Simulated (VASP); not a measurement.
# ScPd3 (Pm-3m) in VASP: a series of runs

Runs on ScPd3. Level: r2SCAN. Tasks: single point.

Everything below comes from runs of VASP 6.6.1. Logs are shortened: lines on timing, memory, paths and dates and some standing lists are left out, and cuts for length are marked.

### 1 The cell of the first run

The structure is cubic, space group Pm-3m (No. 221). The conventional cell has a = 3.934 Å, b = 3.934 Å, c = 3.934 Å, α = 90.00°, β = 90.00°, γ = 90.00°. Sc (site symmetry m-3m) has 12 Pd at 2.78 Å within 3.7 Å. Within 3.7 Å of Pd (site symmetry 4/mmm) lie 4 Sc at 2.78 Å and 8 Pd at 2.78 Å.

### 2 Single point, r2SCAN (15.22 Å³/atom)

File POSCAR:

```
ScPd3
1.0
    3.9340928911      0.0000000000      0.0000000000
    0.0000000000      3.9340928911      0.0000000000
    0.0000000000      0.0000000000      3.9340928911
Sc Pd
1 3
Direct
    0.0000000000      0.0000000000      0.0000000000
    0.0000000000      0.5000000000      0.5000000000
    0.5000000000      0.0000000000      0.5000000000
    0.5000000000      0.5000000000      0.0000000000
```

File INCAR.step1:

```
PREC = Accurate
ENCUT = 520
ISMEAR = 0
SIGMA = 0.1
LREAL = False
LASPH = True
NELM = 60
NBANDS = 28
GGA = PE
ALGO = Normal
EDIFF = 1E-4
LWAVE = True
LCHARG = False
```

File INCAR.step2:

```
PREC = Accurate
ENCUT = 520
EDIFF = 1E-6
ISMEAR = 0
SIGMA = 0.1
LREAL = False
LASPH = True
NELM = 60
ALGO = Normal
ISIF = 2
LWAVE = False
LCHARG = True
METAGGA = R2SCAN
LMIXTAU = True
LELF = True
LVHAR = True
NBANDS = 28
ISTART = 1
```

File KPOINTS:

```
Automatic mesh
0
Gamma
  10 10 10
```

Potentials or basis: VASP PAW PBE potentials, release 64 (Sc_sv, Pd).

Command:

```console
$ cat potpaw_PBE.64/Sc_sv/POTCAR potpaw_PBE.64/Pd/POTCAR > POTCAR
$ cp INCAR.step1 INCAR
$ mpirun -np 1 vasp_std > vasp.out
$ cp INCAR.step2 INCAR
$ mpirun -np 1 vasp_std > vasp.out
```

OUTCAR:

```text
PREC = Accurate
   ENCUT = 520
   EDIFF = 1E-6
   ISMEAR = 0
   LREAL = False
   LASPH = True
   NELM = 60
   ISIF = 2
   METAGGA = R2SCAN
   ISTART = 1

 ion  position               nearest neighbor table
   1  0.000  0.000  0.000-   2 2.78   3 2.78   4 2.78   2 2.78   3 2.78   2 2.78   4 2.78   2 2.78
                             3 2.78   4 2.78   3 2.78   4 2.78
   2  0.000  0.500  0.500-   1 2.78   3 2.78   4 2.78   1 2.78   4 2.78   1 2.78   3 2.78   1 2.78
                             3 2.78   4 2.78   4 2.78   3 2.78
   3  0.500  0.000  0.500-   1 2.78   2 2.78   4 2.78   1 2.78   4 2.78   2 2.78   4 2.78   4 2.78
                             1 2.78   2 2.78   1 2.78   2 2.78
   4  0.500  0.500  0.000-   1 2.78   2 2.78   3 2.78   2 2.78   3 2.78   1 2.78   3 2.78   3 2.78
                             1 2.78   2 2.78   2 2.78   1 2.78

  LATTYP: Found a simple cubic cell.
 ALAT       =     3.9340928911

  Lattice vectors:

 A1 = (   3.9340928911,   0.0000000000,   0.0000000000)
 A2 = (   0.0000000000,   3.9340928911,   0.0000000000)
 A3 = (   0.0000000000,   0.0000000000,   3.9340928911)

Analysis of symmetry for initial positions (statically):
=====================================================================
 Subroutine PRICEL returns:
 Original cell was already a primitive cell.

 Routine SETGRP: Setting up the symmetry group for a
 simple cubic supercell.

 Subroutine GETGRP returns: Found 48 space group operations
 (whereof 48 operations were pure point group operations)
 out of a pool of 48 trial point group operations.

The static configuration has the point symmetry O_h .

Analysis of symmetry for dynamics (positions and initial velocities):
=====================================================================
 Subroutine PRICEL returns:
 Original cell was already a primitive cell.

 Routine SETGRP: Setting up the symmetry group for a
 simple cubic supercell.

 Subroutine GETGRP returns: Found 48 space group operations
 (whereof 48 operations were pure point group operations)
 out of a pool of 48 trial point group operations.

The dynamic configuration has the point symmetry O_h .

 Subroutine INISYM returns: Found 48 space group operations
 (whereof 48 operations are pure point group operations),
 and found     1 'primitive' translations

----------------------------------------------------------------------------------------

                                     Primitive cell

  volume of cell :      60.8883

  direct lattice vectors                    reciprocal lattice vectors
     3.934092891  0.000000000  0.000000000     0.254188202  0.000000000  0.000000000
     0.000000000  3.934092891  0.000000000     0.000000000  0.254188202  0.000000000
     0.000000000  0.000000000  3.934092891     0.000000000  0.000000000  0.254188202

  length of vectors
     3.934092891  3.934092891  3.934092891     0.254188202  0.254188202  0.254188202

  position of ions in fractional coordinates (direct lattice)
     0.000000000  0.000000000  0.000000000
     0.000000000  0.500000000  0.500000000
     0.500000000  0.000000000  0.500000000
     0.500000000  0.500000000  0.000000000

  ion indices of the primitive-cell ions
   primitive index   ion index
                 1           1
                 2           2
                 3           3
                 4           4

----------------------------------------------------------------------------------------

 KPOINTS: Automatic mesh

Automatic generation of k-mesh.
 Grid dimensions read from file:
 generate k-points for:   10   10   10

 Generating k-lattice:

  Cartesian coordinates                     Fractional coordinates (reciprocal lattice)
     0.025418820  0.000000000  0.000000000     0.100000000  0.000000000  0.000000000
     0.000000000  0.025418820  0.000000000     0.000000000  0.100000000  0.000000000
     0.000000000  0.000000000  0.025418820     0.000000000  0.000000000  0.100000000

  Length of vectors
     0.025418820  0.025418820  0.025418820

  Shift w.r.t. Gamma in fractional coordinates (k-lattice)
     0.000000000  0.000000000  0.000000000

 Subroutine IBZKPT returns following result:
 ===========================================

 Found     56 irreducible k-points:

 Following reciprocal coordinates:
            Coordinates               Weight
  0.000000  0.000000  0.000000      1.000000
  0.100000  0.000000  0.000000      6.000000
  0.200000  0.000000  0.000000      6.000000
  0.300000  0.000000  0.000000      6.000000
  0.400000  0.000000  0.000000      6.000000
  0.500000  0.000000  0.000000      3.000000
[... 16 lines left out ...]
  0.200000  0.100000  0.100000     24.000000
  0.300000  0.100000  0.100000     24.000000
 [... further k-points ...]
   k-points           NKPTS =     56   k-points in BZ     NKDIM =     56   number of bands    NBANDS=     28
   number of dos      NEDOS =    301   number of ions     NIONS =      4
   total plane-waves  NPLWV =  27000
   dimension x,y,z NGX =    30 NGY =   30 NGZ =   30
   dimension x,y,z NGXF=    60 NGYF=   60 NGZF=   60
   ions per type =               1   3
   NGX,Y,Z   is equivalent  to a cutoff of  12.68, 12.68, 12.68 a.u.
   NGXF,Y,Z  is equivalent  to a cutoff of  25.35, 25.35, 25.35 a.u.
 SYSTEM =  unknown system
   PREC   = accura    normal or accurate (medium, high low for compatibility)
   ISTART =      1    job   : 0-new  1-cont  2-samecut
   ICHARG =      0    charge: 1-file 2-atom 10-const
   ISPIN  =      1    spin polarized calculation?
   LNONCOLLINEAR =      F non collinear calculations
   LSORBIT =      F    spin-orbit coupling
   LASPH  =      T    aspherical Exc in radial PAW
   ENCUT  =  520.0 eV  38.22 Ry    6.18 a.u.   7.31  7.31  7.31*2*pi/ulx,y,z
   NELM   =     60;   NELMIN=  2; NELMDL=  0     # of ELM steps
   EDIFF  = 0.1E-05   stopping-criterion for ELM
   LREAL  =      F    real-space projection
   EDIFFG = 0.1E-04   stopping-criterion for IOM
   NSW    =      0    number of steps for IOM
   IBRION =     -1    ionic relax: 0-MD 1-quasi-New 2-CG
   NFREE  =      0    steps in history (QN), initial steepest desc. (CG)
   ISIF   =      2    stress and relaxation
   ISYM   =      2    0-nonsym 1-usesym 2-fastsym
   POTIM  = 0.5000    time-step for ionic-motion
   TEBEG  =    0.0;   TEEND  =   0.0 temperature during run
   PSTRESS=    0.0 pullay stress
   NELECT =      41.0000    total number of electrons
   NUPDOWN=      -1.0000    fix difference up-down
   EMIN   =  10.00;   EMAX   =-10.00  energy-range for DOS
   EFERMI =   0.00;   METHOD = LEGACY
   ISMEAR =     0;   SIGMA  =   0.10  broadening in eV -4-tet -1-fermi 0-gaus
   EFERMI_NEDOS =   21; number of points for ismear=-14 and -15
   IALGO  =     38    algorithm
   IMIX   =      4    mixing-type and parameters
     AMIX     =   0.40;   BMIX     =  1.00
     AMIX_MAG =   1.60;   BMIX_MAG =  1.00
  volume/ion in A,a.u.               =      15.22       102.72
  Fermi-wavevector in a.u.,A,eV,Ry     =   1.434911  2.711588 28.013966  2.058968
  Thomas-Fermi vector in A             =   2.554267
   LORBIT       =      0    0 simple, 1 ext, 2 COOP (PROOUT), +10 PAW based schemes
   METAGGA = R2SCAN    functional components
   LHFCALC =     F    Hartree Fock is set to
   AEXX    =    0.0000 exact exchange contribution
   IVDW    =     0    specifies the selected vdW correction
   LEPSILON=     F    determine dielectric tensor
   LRPA    =     F    only Hartree local field effects (RPA)
 non-spin polarized calculation
 Gauss-broadening in eV      SIGMA  =   0.10
  energy-cutoff  :      520.00
  volume of cell :       60.89
 maximum number of plane-waves:      1657
 NGX is ok and might be reduce to    30
   NGX = 15   NGY = 15   NGZ = 15

 number of electron      41.0000017 magnetization

 Free energy of the ion-electron system (eV)
  ---------------------------------------------------
  ext. energy  EPLUGINS =         0.00000000
  ---------------------------------------------------
  free energy    TOTEN  =       -83.68246894 eV

  energy without entropy =      -83.67352351  energy(sigma->0) =      -83.67799623

 E-fermi :   8.9147     XC(G=0): -13.7176

 val. band max:        8.9045737270   @ k =   0.1000   0.1000   0.0000
 cond. band min:       8.9456498391   @ k =   0.5000   0.4000   0.4000
 fundamental gap:      0.0410761121
 Fermi energy:         8.9147314054

 k-point     1 :       0.0000    0.0000    0.0000
  band No.  band energies     occupation
      1     -42.4786      2.00000
      2     -20.1517      2.00000
      3     -20.1517      2.00000
      4     -20.1517      2.00000
      5       1.7766      2.00000
      6       3.5192      2.00000
[... 20 lines left out ...]
     27      13.1195      0.00000
     28      13.1195      0.00000

 k-point     2 :       0.1000    0.0000    0.0000
  band No.  band energies     occupation
      1     -42.4783      2.00000
      2     -20.1566      2.00000
      3     -20.1523      2.00000
      4     -20.1523      2.00000
      5       1.9033      2.00000
      6       3.5895      2.00000
[... 20 lines left out ...]
     27      13.6774      0.00000
     28      13.6774      0.00000

 k-point     3 :       0.2000    0.0000    0.0000
  band No.  band energies     occupation
      1     -42.4775      2.00000
      2     -20.1692      2.00000
      3     -20.1538      2.00000
      4     -20.1538      2.00000
      5       2.2710      2.00000
      6       3.7863      2.00000
[... 20 lines left out ...]
     27      14.7053      0.00000
     28      14.7053      0.00000

 k-point     4 :       0.3000    0.0000    0.0000
  band No.  band energies     occupation
      1     -42.4765      2.00000
      2     -20.1849      2.00000
      3     -20.1557      2.00000
      4     -20.1557      2.00000
      5       2.8321      2.00000
      6       4.0116      2.00000
[... 578 lines left out ...]
     27      13.6469      0.00000
     28      14.1514      0.00000

 k-point    23 :       0.2000    0.1000    0.1000
  band No.  band energies     occupation
      1     -42.4770      2.00000
      2     -20.1703      2.00000
      3     -20.1589      2.00000
      4     -20.1570      2.00000
      5       2.4976      2.00000
      6       3.9037      2.00000
[... 20 lines left out ...]
     27      14.5643      0.00000
     28      14.7568      0.00000

 k-point    24 :       0.3000    0.1000    0.1000
  band No.  band energies     occupation
      1     -42.4761      2.00000
      2     -20.1843      2.00000
      3     -20.1608      2.00000
      4     -20.1584      2.00000
      5       3.0300      2.00000
      6       4.1461      2.00000
[... 20 lines left out ...]
     27      15.5886      0.00000
     28      15.6603      0.00000

 [... further k-points ...]

------------------------ aborting loop because EDIFF is reached ----------------------------------------

  FORCE on cell =-STRESS in cart. coord.  units (eV):
  Direction    XX          YY          ZZ          XY          YZ          ZX
  --------------------------------------------------------------------------------------
  -------------------------------------------------------------------------------------
  Total        2.3684776      2.3684776      2.3684776     -0.0000000     -0.0000000      0.0000000
  in kB       62.3226684     62.3226684     62.3226684     -0.0000000     -0.0000000      0.0000000
  external PRESSURE =      62.3226684 kB  Pullay stress =       0.0000000 kB

 VOLUME and BASIS-vectors are now :
 -----------------------------------------------------------------------------
  energy-cutoff  :      520.00
  volume of cell :       60.89
      direct lattice vectors                 reciprocal lattice vectors
     3.934092891  0.000000000  0.000000000     0.254188202  0.000000000  0.000000000
     0.000000000  3.934092891  0.000000000     0.000000000  0.254188202  0.000000000
     0.000000000  0.000000000  3.934092891     0.000000000  0.000000000  0.254188202

 POSITION                                       TOTAL-FORCE (eV/Angst)
 -----------------------------------------------------------------------------------
      0.00000      0.00000      0.00000         0.000000      0.000000      0.000000
      0.00000      1.96705      1.96705         0.000000      0.000000      0.000000
      1.96705      0.00000      1.96705         0.000000      0.000000      0.000000
      1.96705      1.96705      0.00000         0.000000      0.000000      0.000000
 -----------------------------------------------------------------------------------
    total drift:                                0.000000      0.000000     -0.000000

  FREE ENERGIE OF THE ION-ELECTRON SYSTEM (eV)
  ---------------------------------------------------
  free  energy   TOTEN  =       -83.6824689442 eV

  energy  without entropy=      -83.6735235082  energy(sigma->0) =      -83.67799623
```

Run time: 6.6 min. Hardware: 1 thread of Oxide Virtual Turin-like, shared host; peak memory 0.19 GiB.

What came out:

* Free energy: -83.6825 eV
* Pressure: 6.2 GPa
* Band gap on the k mesh: zero (an odd number of electrons rules out a gap without spin polarisation)

Caveat: the cell stands under pressure; the PAW data sets were made with another functional, which shifts forces and pressure a little.

### 3 Single point, r2SCAN

This run uses another cell than the first one, of 15.69 Å³/atom.

File POSCAR:

```
ScPd3
1.0
    3.9742394689      0.0000000000      0.0000000000
    0.0000000000      3.9742394689      0.0000000000
    0.0000000000      0.0000000000      3.9742394689
Sc Pd
1 3
Direct
    0.0000000000      0.0000000000      0.0000000000
    0.0000000000      0.5000000000      0.5000000000
    0.5000000000      0.0000000000      0.5000000000
    0.5000000000      0.5000000000      0.0000000000
```

File INCAR.step1:

```
ALGO = Normal
EDIFF = 1E-4
ENCUT = 520
GGA = PE
ISMEAR = 0
LASPH = True
LCHARG = False
LREAL = False
LWAVE = True
NBANDS = 28
NELM = 60
PREC = Accurate
SIGMA = 0.1
```

File INCAR.step2:

```
ALGO = Normal
EDIFF = 1E-7
ENCUT = 520
ISIF = 2
ISMEAR = 0
ISTART = 1
LASPH = True
LCHARG = False
LMIXTAU = True
LREAL = False
LWAVE = False
METAGGA = R2SCAN
NBANDS = 28
NELM = 60
PREC = Accurate
SIGMA = 0.1
```

File KPOINTS:

```
k-points
0
Gamma
  10 10 10
```

Potentials or basis: VASP PAW PBE potentials, release 64 (Sc_sv, Pd).

Command:

```console
$ cat potpaw_PBE.64/Sc_sv/POTCAR potpaw_PBE.64/Pd/POTCAR > POTCAR
$ cp INCAR.step1 INCAR
$ mpirun -np 1 vasp_std > vasp.out
$ cp INCAR.step2 INCAR
$ mpirun -np 1 vasp_std > vasp.out
```

It took 5.9 min on 1 thread of Oxide Virtual Turin-like, shared host; peak memory 0.2 GiB.

The run converged. Its results:

| Property | Result |
| --- | --- |
| Free energy | -83.7239 eV |
| Pressure | 0.8 GPa |
| Band gap on the k mesh | zero (an odd number of electrons rules out a gap without spin polarisation) |

Levels at points of the mesh, in eV from the Fermi level:
| k point | band 18 | band 19 | band 20 | band 21 | band 22 | band 23 |
| --- | --- | --- | --- | --- | --- | --- |
| (0.00, 0.00, 0.00) | 0.07 | 0.07 | 0.07 | 3.09 | 3.09 | 3.47 |
| (0.50, 0.00, 0.00) | -1.66 | -1.62 | -0.90 | 0.07 | 1.85 | 1.85 |
| (0.50, 0.50, 0.00) | -2.04 | -1.65 | -1.42 | -0.74 | 2.15 | 2.15 |
| (0.50, 0.50, 0.50) | -0.29 | -0.29 | 1.06 | 1.10 | 1.10 | 1.10 |

Caveat: the PAW data sets were made with another functional, which shifts forces and pressure a little.

### 4 Single point, r2SCAN (16.16 Å³/atom)

This run uses another cell than the first one, of 16.16 Å³/atom.

File POSCAR:

```
ScPd3
1.0
    4.0135909337      0.0000000000      0.0000000000
    0.0000000000      4.0135909337      0.0000000000
    0.0000000000      0.0000000000      4.0135909337
Sc Pd
1 3
Direct
    0.0000000000      0.0000000000      0.0000000000
    0.0000000000      0.5000000000      0.5000000000
    0.5000000000      0.0000000000      0.5000000000
    0.5000000000      0.5000000000      0.0000000000
```

File INCAR.step1:

```
SYSTEM = ScPd3
  ALGO = Normal
  EDIFF = 1E-4
  ENCUT = 520
  GGA = PE
  ISMEAR = 0
  LASPH = .True.
  LCHARG = .False.
  LREAL = .False.
  LWAVE = .True.
  NBANDS = 28
  NELM = 100
  PREC = Accurate
  SIGMA = 0.1
```

File INCAR.step2:

```
SYSTEM = ScPd3
  ALGO = Normal
  EDIFF = 1E-7
  ENCUT = 520
  ISIF = 2
  ISMEAR = 0
  ISTART = 1
  LASPH = .True.
  LCHARG = .False.
  LMIXTAU = .True.
  LREAL = .False.
  LWAVE = .False.
  METAGGA = R2SCAN
  NBANDS = 28
  NELM = 100
  PREC = Accurate
  SIGMA = 0.1
```

File KPOINTS:

```
k-points
0
Gamma
  10 10 10
  0 0 0
```

Command:

```console
$ cat potpaw_PBE.64/Sc_sv/POTCAR potpaw_PBE.64/Pd/POTCAR > POTCAR
$ cp INCAR.step1 INCAR
$ mpirun -np 1 vasp_std > vasp.out
$ cp INCAR.step2 INCAR
$ mpirun -np 1 vasp_std > vasp.out
```

Wall time 5.3 min (1 thread of Oxide Virtual Turin-like, shared host); peak memory 0.2 GiB.

The run converged. Its results:

- Free energy: -83.7072 eV
- Pressure: -3.7 GPa
- Band gap on the k mesh: zero (an odd number of electrons rules out a gap without spin polarisation)

Levels at points of the mesh, in eV from the Fermi level:
```
           k point  band 18  band 19  band 20  band 21  band 22  band 23
(0.00, 0.00, 0.00)     0.05     0.05     0.05     2.99     2.99     3.41
(0.50, 0.00, 0.00)    -1.59    -1.55    -0.87     0.05     1.82     1.82
(0.50, 0.50, 0.00)    -1.96    -1.59    -1.36    -0.69     2.06     2.06
(0.50, 0.50, 0.50)    -0.29    -0.29     1.08     1.08     1.08     1.12
```

Caveat: the cell stands under tension; the PAW data sets were made with another functional, which shifts forces and pressure a little.

### 5 Single point, r2SCAN (16.63 Å³/atom)

This run uses another cell than the first one, of 16.63 Å³/atom.

File POSCAR:

```
ScPd3
1.0
    4.0521855219      0.0000000000      0.0000000000
    0.0000000000      4.0521855219      0.0000000000
    0.0000000000      0.0000000000      4.0521855219
Sc Pd
1 3
Direct
    0.0000000000      0.0000000000      0.0000000000
    0.0000000000      0.5000000000      0.5000000000
    0.5000000000      0.0000000000      0.5000000000
    0.5000000000      0.5000000000      0.0000000000
```

File INCAR.step1:

```
PREC = Accurate
ENCUT = 520
ISMEAR = 0
SIGMA = 0.1
LREAL = F
LASPH = T
NELM = 80
NBANDS = 28
GGA = PE
ALGO = Normal
EDIFF = 1E-4
LWAVE = T
LCHARG = F
```

File INCAR.step2:

```
PREC = Accurate
ENCUT = 520
EDIFF = 1E-6
ISMEAR = 0
SIGMA = 0.1
LREAL = F
LASPH = T
NELM = 80
ALGO = Normal
ISIF = 2
LWAVE = F
LCHARG = F
METAGGA = R2SCAN
LMIXTAU = T
NBANDS = 28
ISTART = 1
```

File KPOINTS:

```
regular mesh
0
Gamma
  10 10 10
```

Command:

```console
$ cat potpaw_PBE.64/Sc_sv/POTCAR potpaw_PBE.64/Pd/POTCAR > POTCAR
$ cp INCAR.step1 INCAR
$ mpirun -np 1 vasp_std > vasp.out
$ cp INCAR.step2 INCAR
$ mpirun -np 1 vasp_std > vasp.out
```

It took 6 min on 1 thread of Oxide Virtual Turin-like, shared host; peak memory 0.2 GiB.

The run converged. Its results:

```yaml
Free_energy: -83.6419 eV
Pressure: -7.5 GPa
Band_gap_on_the_k_mesh: zero (an odd number of electrons rules out a gap without spin polarisation)
```

Levels at points of the mesh, in eV from the Fermi level:
| k point | band 18 | band 19 | band 20 | band 21 | band 22 | band 23 |
| --- | --- | --- | --- | --- | --- | --- |
| (0.00, 0.00, 0.00) | 0.04 | 0.04 | 0.04 | 2.89 | 2.89 | 3.36 |
| (0.50, 0.00, 0.00) | -1.53 | -1.48 | -0.85 | 0.04 | 1.79 | 1.79 |
| (0.50, 0.50, 0.00) | -1.88 | -1.54 | -1.30 | -0.64 | 1.97 | 1.97 |
| (0.50, 0.50, 0.50) | -0.29 | -0.29 | 1.07 | 1.07 | 1.07 | 1.18 |

Caveat: the cell stands under tension; the PAW data sets were made with another functional, which shifts forces and pressure a little.

### 6 The runs side by side

```tsv
cell	gap on the mesh (eV)	pressure (GPa)
a = 3.934 Å, 4 atoms	none	6.2
a = 3.974 Å, 4 atoms	none	0.8
a = 4.014 Å, 4 atoms	none	-3.7
a = 4.052 Å, 4 atoms	none	-7.5
```

Alike in all rows: task single point; level r2SCAN; potentials or basis VASP PAW PBE potentials, release 64 (Sc_sv, Pd); no spin polarisation; k mesh 10 × 10 × 10; cutoff (eV) 520; smearing gaussian 0.1 eV.

Caveats: the PAW data sets were made with another functional, which shifts forces and pressure a little; the cell stands under tension (at least some runs); the cell stands under pressure (at least some runs).

Absolute energies hang on the potentials; compare differences alone.

The gap in the log of VASP goes by the Fermi energy; the results here count the filled bands.